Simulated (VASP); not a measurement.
# LuAs (Fm-3m) in VASP: a series of runs

The runs below take LuAs through single point, with PBEsol.

All numbers are computed with VASP 6.6.1; they aren't measurements. Logs are shortened: lines on timing, memory, paths and dates and some standing lists are left out, and cuts for length are marked.

## 1. The cell of the first run

Symmetry: Fm-3m, No. 225, cubic system. The conventional cell has a = 5.553 Å, b = 5.553 Å, c = 5.553 Å, α = 90.00°, β = 90.00°, γ = 90.00°. Lu (site symmetry m-3m) has 6 As at 2.78 Å within 3.7 Å. Within 3.7 Å of As (site symmetry m-3m) lie 6 Lu at 2.78 Å.

## 2. Single point, PBEsol (volume scaled by 0.97)

INCAR

```
PREC     = Accurate       # precision mode
ENCUT    = 520            # plane-wave cutoff, eV
EDIFF    = 1E-7           # SCF threshold, eV
ISMEAR   = 0              # smearing method
SIGMA    = 0.1            # smearing width, eV
LREAL    = False          # projectors in reciprocal space
LASPH    = True           # aspherical terms in the spheres
NELM     = 100            # most SCF steps
ALGO     = Normal         # electronic algorithm
ISIF     = 2              # what is computed and relaxed
LWAVE    = False          # write WAVECAR
LCHARG   = False          # write CHGCAR
GGA      = PS             # functional
NBANDS   = 22             # bands
```

KPOINTS

```
regular mesh
0
Gamma
  12 12 12
```

POSCAR

```
LuAs
1.0
    0.0000000000      2.7765020404      2.7765020404
    2.7765020404      0.0000000000      2.7765020404
    2.7765020404      2.7765020404      0.0000000000
Lu As
1 1
Direct
    0.5000000000      0.5000000000      0.5000000000
    0.0000000000      0.0000000000      0.0000000000
```

Potentials or basis: VASP PAW PBE potentials, release 64 (Lu, As).

On the command line:

```
cat potpaw_PBE.64/Lu/POTCAR potpaw_PBE.64/As/POTCAR > POTCAR
mpirun -np 1 vasp_std > vasp.out
```

OUTCAR:

```text
PREC = Accurate
   ENCUT = 520
   EDIFF = 1E-7
   ISMEAR = 0
   LREAL = False
   LASPH = True
   NELM = 100
   ISIF = 2
   GGA = PS

 ion  position               nearest neighbor table
   1  0.500  0.500  0.500-   2 2.78   2 2.78   2 2.78   2 2.78   2 2.78   2 2.78
   2  0.000  0.000  0.000-   1 2.78   1 2.78   1 2.78   1 2.78   1 2.78   1 2.78

  LATTYP: Found a face centered cubic cell.
 ALAT       =     5.5530040808

  Lattice vectors:

 A1 = (   0.0000000000,   2.7765020404,   2.7765020404)
 A2 = (   2.7765020404,   0.0000000000,   2.7765020404)
 A3 = (   2.7765020404,   2.7765020404,   0.0000000000)

Analysis of symmetry for initial positions (statically):
=====================================================================
 Subroutine PRICEL returns:
 Original cell was already a primitive cell.

 Routine SETGRP: Setting up the symmetry group for a
 face centered cubic supercell.

 Subroutine GETGRP returns: Found 48 space group operations
 (whereof 48 operations were pure point group operations)
 out of a pool of 48 trial point group operations.

The static configuration has the point symmetry O_h .

Analysis of symmetry for dynamics (positions and initial velocities):
=====================================================================
 Subroutine PRICEL returns:
 Original cell was already a primitive cell.

 Routine SETGRP: Setting up the symmetry group for a
 face centered cubic supercell.

 Subroutine GETGRP returns: Found 48 space group operations
 (whereof 48 operations were pure point group operations)
 out of a pool of 48 trial point group operations.

The dynamic configuration has the point symmetry O_h .

 Subroutine INISYM returns: Found 48 space group operations
 (whereof 48 operations are pure point group operations),
 and found     1 'primitive' translations

----------------------------------------------------------------------------------------

                                     Primitive cell

  volume of cell :      42.8079

  direct lattice vectors                    reciprocal lattice vectors
     0.000000000  2.776502040  2.776502040    -0.180082706  0.180082706  0.180082706
     2.776502040  0.000000000  2.776502040     0.180082706 -0.180082706  0.180082706
     2.776502040  2.776502040  0.000000000     0.180082706  0.180082706 -0.180082706

  length of vectors
     3.926566841  3.926566841  3.926566841     0.311912396  0.311912396  0.311912396

  position of ions in fractional coordinates (direct lattice)
     0.500000000  0.500000000  0.500000000
     0.000000000  0.000000000  0.000000000

  ion indices of the primitive-cell ions
   primitive index   ion index
                 1           1
                 2           2

----------------------------------------------------------------------------------------

 KPOINTS: regular mesh

Automatic generation of k-mesh.
 Grid dimensions read from file:
 generate k-points for:   12   12   12

 Generating k-lattice:

  Cartesian coordinates                     Fractional coordinates (reciprocal lattice)
    -0.015006892  0.015006892  0.015006892     0.083333333  0.000000000  0.000000000
     0.015006892 -0.015006892  0.015006892     0.000000000  0.083333333  0.000000000
     0.015006892  0.015006892 -0.015006892     0.000000000  0.000000000  0.083333333

  Length of vectors
     0.025992700  0.025992700  0.025992700

  Shift w.r.t. Gamma in fractional coordinates (k-lattice)
     0.000000000  0.000000000  0.000000000

 Subroutine IBZKPT returns following result:
 ===========================================

 Found     72 irreducible k-points:

 Following reciprocal coordinates:
            Coordinates               Weight
  0.000000  0.000000  0.000000      1.000000
  0.083333  0.000000  0.000000      8.000000
  0.166667  0.000000  0.000000      8.000000
  0.250000  0.000000  0.000000      8.000000
  0.333333  0.000000  0.000000      8.000000
  0.416667  0.000000  0.000000      8.000000
[... 16 lines left out ...]
  0.500000  0.166667  0.000000     24.000000
 -0.416667  0.166667  0.000000     24.000000
 [... further k-points ...]
   k-points           NKPTS =     72   k-points in BZ     NKDIM =     72   number of bands    NBANDS=     22
   number of dos      NEDOS =    301   number of ions     NIONS =      2
   total plane-waves  NPLWV =  27000
   dimension x,y,z NGX =    30 NGY =   30 NGZ =   30
   dimension x,y,z NGXF=    60 NGYF=   60 NGZF=   60
   ions per type =               1   1
   NGX,Y,Z   is equivalent  to a cutoff of  12.70, 12.70, 12.70 a.u.
   NGXF,Y,Z  is equivalent  to a cutoff of  25.40, 25.40, 25.40 a.u.
 SYSTEM =  unknown system
   PREC   = accura    normal or accurate (medium, high low for compatibility)
   ISTART =      0    job   : 0-new  1-cont  2-samecut
   ICHARG =      2    charge: 1-file 2-atom 10-const
   ISPIN  =      1    spin polarized calculation?
   LNONCOLLINEAR =      F non collinear calculations
   LSORBIT =      F    spin-orbit coupling
   LASPH  =      T    aspherical Exc in radial PAW
   ENCUT  =  520.0 eV  38.22 Ry    6.18 a.u.   7.30  7.30  7.30*2*pi/ulx,y,z
   NELM   =    100;   NELMIN=  2; NELMDL= -5     # of ELM steps
   EDIFF  = 0.1E-06   stopping-criterion for ELM
   LREAL  =      F    real-space projection
   EDIFFG = 0.1E-05   stopping-criterion for IOM
   NSW    =      0    number of steps for IOM
   IBRION =     -1    ionic relax: 0-MD 1-quasi-New 2-CG
   NFREE  =      0    steps in history (QN), initial steepest desc. (CG)
   ISIF   =      2    stress and relaxation
   ISYM   =      2    0-nonsym 1-usesym 2-fastsym
   POTIM  = 0.5000    time-step for ionic-motion
   TEBEG  =    0.0;   TEEND  =   0.0 temperature during run
   PSTRESS=    0.0 pullay stress
   NELECT =      30.0000    total number of electrons
   NUPDOWN=      -1.0000    fix difference up-down
   EMIN   =  10.00;   EMAX   =-10.00  energy-range for DOS
   EFERMI =   0.00;   METHOD = LEGACY
   ISMEAR =     0;   SIGMA  =   0.10  broadening in eV -4-tet -1-fermi 0-gaus
   EFERMI_NEDOS =   21; number of points for ismear=-14 and -15
   IALGO  =     38    algorithm
   IMIX   =      4    mixing-type and parameters
     AMIX     =   0.40;   BMIX     =  1.00
     AMIX_MAG =   1.60;   BMIX_MAG =  1.00
  volume/ion in A,a.u.               =      21.40       144.44
  Fermi-wavevector in a.u.,A,eV,Ry     =   1.454143  2.747933 28.769971  2.114533
  Thomas-Fermi vector in A             =   2.571328
   LORBIT       =      0    0 simple, 1 ext, 2 COOP (PROOUT), +10 PAW based schemes
   GGA     = PS    functional components
   LHFCALC =     F    Hartree Fock is set to
   AEXX    =    0.0000 exact exchange contribution
   IVDW    =     0    specifies the selected vdW correction
   LEPSILON=     F    determine dielectric tensor
   LRPA    =     F    only Hartree local field effects (RPA)
 non-spin polarized calculation
 Gauss-broadening in eV      SIGMA  =   0.10
  energy-cutoff  :      520.00
  volume of cell :       42.81
 maximum number of plane-waves:      1179
 NGX is ok and might be reduce to    30
   NGX = 15   NGY = 15   NGZ = 15

 number of electron      29.9999993 magnetization

 Free energy of the ion-electron system (eV)
  ---------------------------------------------------
  ext. energy  EPLUGINS =         0.00000000
  ---------------------------------------------------
  free energy    TOTEN  =       -12.96740684 eV

  energy without entropy =      -12.96645671  energy(sigma->0) =      -12.96693177

 E-fermi :   3.9380     XC(G=0): -11.2383

 val. band max:        3.9114627647   @ k =   0.5000   0.4167   0.0000
 cond. band min:       4.0673301215   @ k =   0.4167   0.3333   0.0000
 fundamental gap:      0.1558673568
 Fermi energy:         3.9379791567

 k-point     1 :       0.0000    0.0000    0.0000
  band No.  band energies     occupation
      1     -51.8498      2.00000
      2     -22.4998      2.00000
      3     -22.4998      2.00000
      4     -22.4998      2.00000
      5      -7.8877      2.00000
      6      -0.6862      2.00000
[... 14 lines left out ...]
     21       7.9225      0.00000
     22      12.1162      0.00000

 k-point     2 :       0.0833    0.0000    0.0000
  band No.  band energies     occupation
      1     -51.8494      2.00000
      2     -22.5126      2.00000
      3     -22.5008      2.00000
      4     -22.5008      2.00000
      5      -7.7896      2.00000
      6      -0.6905      2.00000
[... 14 lines left out ...]
     21       8.5650      0.00000
     22      12.4459      0.00000

 k-point     3 :       0.1667    0.0000    0.0000
  band No.  band energies     occupation
      1     -51.8485      2.00000
      2     -22.5474      2.00000
      3     -22.5035      2.00000
      4     -22.5035      2.00000
      5      -7.5069      2.00000
      6      -0.7037      2.00000
[... 14 lines left out ...]
     21       9.8875      0.00000
     22      13.2540      0.00000

 k-point     4 :       0.2500    0.0000    0.0000
  band No.  band energies     occupation
      1     -51.8472      2.00000
      2     -22.5943      2.00000
      3     -22.5072      2.00000
      4     -22.5072      2.00000
      5      -7.0758      2.00000
      6      -0.7303      2.00000
[... 14 lines left out ...]
     21      10.9728      0.00000
     22      13.5468      0.00000

 k-point     5 :       0.3333    0.0000    0.0000
  band No.  band energies     occupation
      1     -51.8458      2.00000
      2     -22.6405      2.00000
      3     -22.5108      2.00000
      4     -22.5108      2.00000
      5      -6.5670      2.00000
      6      -0.8051      2.00000
[... 417 lines left out ...]
 k-point    22 :       0.4167    0.1667    0.0000
  band No.  band energies     occupation
      1     -51.8447      2.00000
      2     -22.6434      2.00000
      3     -22.5324      2.00000
      4     -22.5282      2.00000
      5      -6.3639      2.00000
      6      -0.7585      2.00000
[... 14 lines left out ...]
     21      11.4691      0.00000
     22      13.4520      0.00000

 k-point    23 :       0.5000    0.1667    0.0000
  band No.  band energies     occupation
      1     -51.8440      2.00000
      2     -22.6638      2.00000
      3     -22.5409      2.00000
      4     -22.5263      2.00000
      5      -6.0614      2.00000
      6      -0.8727      2.00000
[... 14 lines left out ...]
     21      11.5746      0.00000
     22      13.4667      0.00000

 k-point    24 :      -0.4167    0.1667    0.0000
  band No.  band energies     occupation
      1     -51.8439      2.00000
      2     -22.6659      2.00000
      3     -22.5474      2.00000
      4     -22.5214      2.00000
      5      -5.9909      2.00000
      6      -0.9394      2.00000
[... 14 lines left out ...]
     21      11.5397      0.00000
     22      13.8729      0.00000

 [... further k-points ...]
[... 5 lines left out ...]
  --------------------------------------------------------------------------------------
  -------------------------------------------------------------------------------------
  Total        0.8742494      0.8742494      0.8742494      0.0000000      0.0000000      0.0000000
  in kB       32.7206529     32.7206529     32.7206529      0.0000000      0.0000000      0.0000000
  external PRESSURE =      32.7206529 kB  Pullay stress =       0.0000000 kB

 VOLUME and BASIS-vectors are now :
 -----------------------------------------------------------------------------
  energy-cutoff  :      520.00
  volume of cell :       42.81
      direct lattice vectors                 reciprocal lattice vectors
     0.000000000  2.776502040  2.776502040    -0.180082706  0.180082706  0.180082706
     2.776502040  0.000000000  2.776502040     0.180082706 -0.180082706  0.180082706
     2.776502040  2.776502040  0.000000000     0.180082706  0.180082706 -0.180082706

 POSITION                                       TOTAL-FORCE (eV/Angst)
 -----------------------------------------------------------------------------------
      2.77650      2.77650      2.77650         0.000000     -0.000000     -0.000000
      0.00000      0.00000      0.00000        -0.000000      0.000000      0.000000
 -----------------------------------------------------------------------------------
    total drift:                                0.000000     -0.000000      0.000000

  FREE ENERGIE OF THE ION-ELECTRON SYSTEM (eV)
  ---------------------------------------------------
  free  energy   TOTEN  =       -12.9674068360 eV

  energy  without entropy=      -12.9664567082  energy(sigma->0) =      -12.96693177
```

It took 80 s on 1 thread of Intel Xeon Platinum 8259CL at 2.50GHz (Skylake/Cascade Lake), shared host; peak memory 0.23 GiB.

Results:

| Item | Value |
| --- | --- |
| Free energy | -12.9674 eV |
| Pressure | 3.3 GPa |
| Band gap on the k mesh | zero (band 15 reaches 4.78 eV, above the bottom of band 16 at 3.24 eV) |

Levels at points of the mesh, in eV from the Fermi level:
| k point | band 13 | band 14 | band 15 | band 16 | band 17 | band 18 |
| --- | --- | --- | --- | --- | --- | --- |
| (0.00, 0.00, 0.00) | 0.84 | 0.84 | 0.84 | 1.50 | 1.50 | 1.50 |
| (0.50, 0.00, 0.00) | -4.51 | -2.20 | -2.20 | 3.95 | 4.42 | 4.42 |
| (0.50, 0.50, 0.00) | -3.33 | -0.74 | -0.74 | -0.70 | 3.25 | 3.80 |

Caveat: the PAW data sets were made with another functional, which shifts forces and pressure a little; spin-orbit coupling is left out, which moves the levels of the heavy elements.

(Continued in part 2 of 2.)
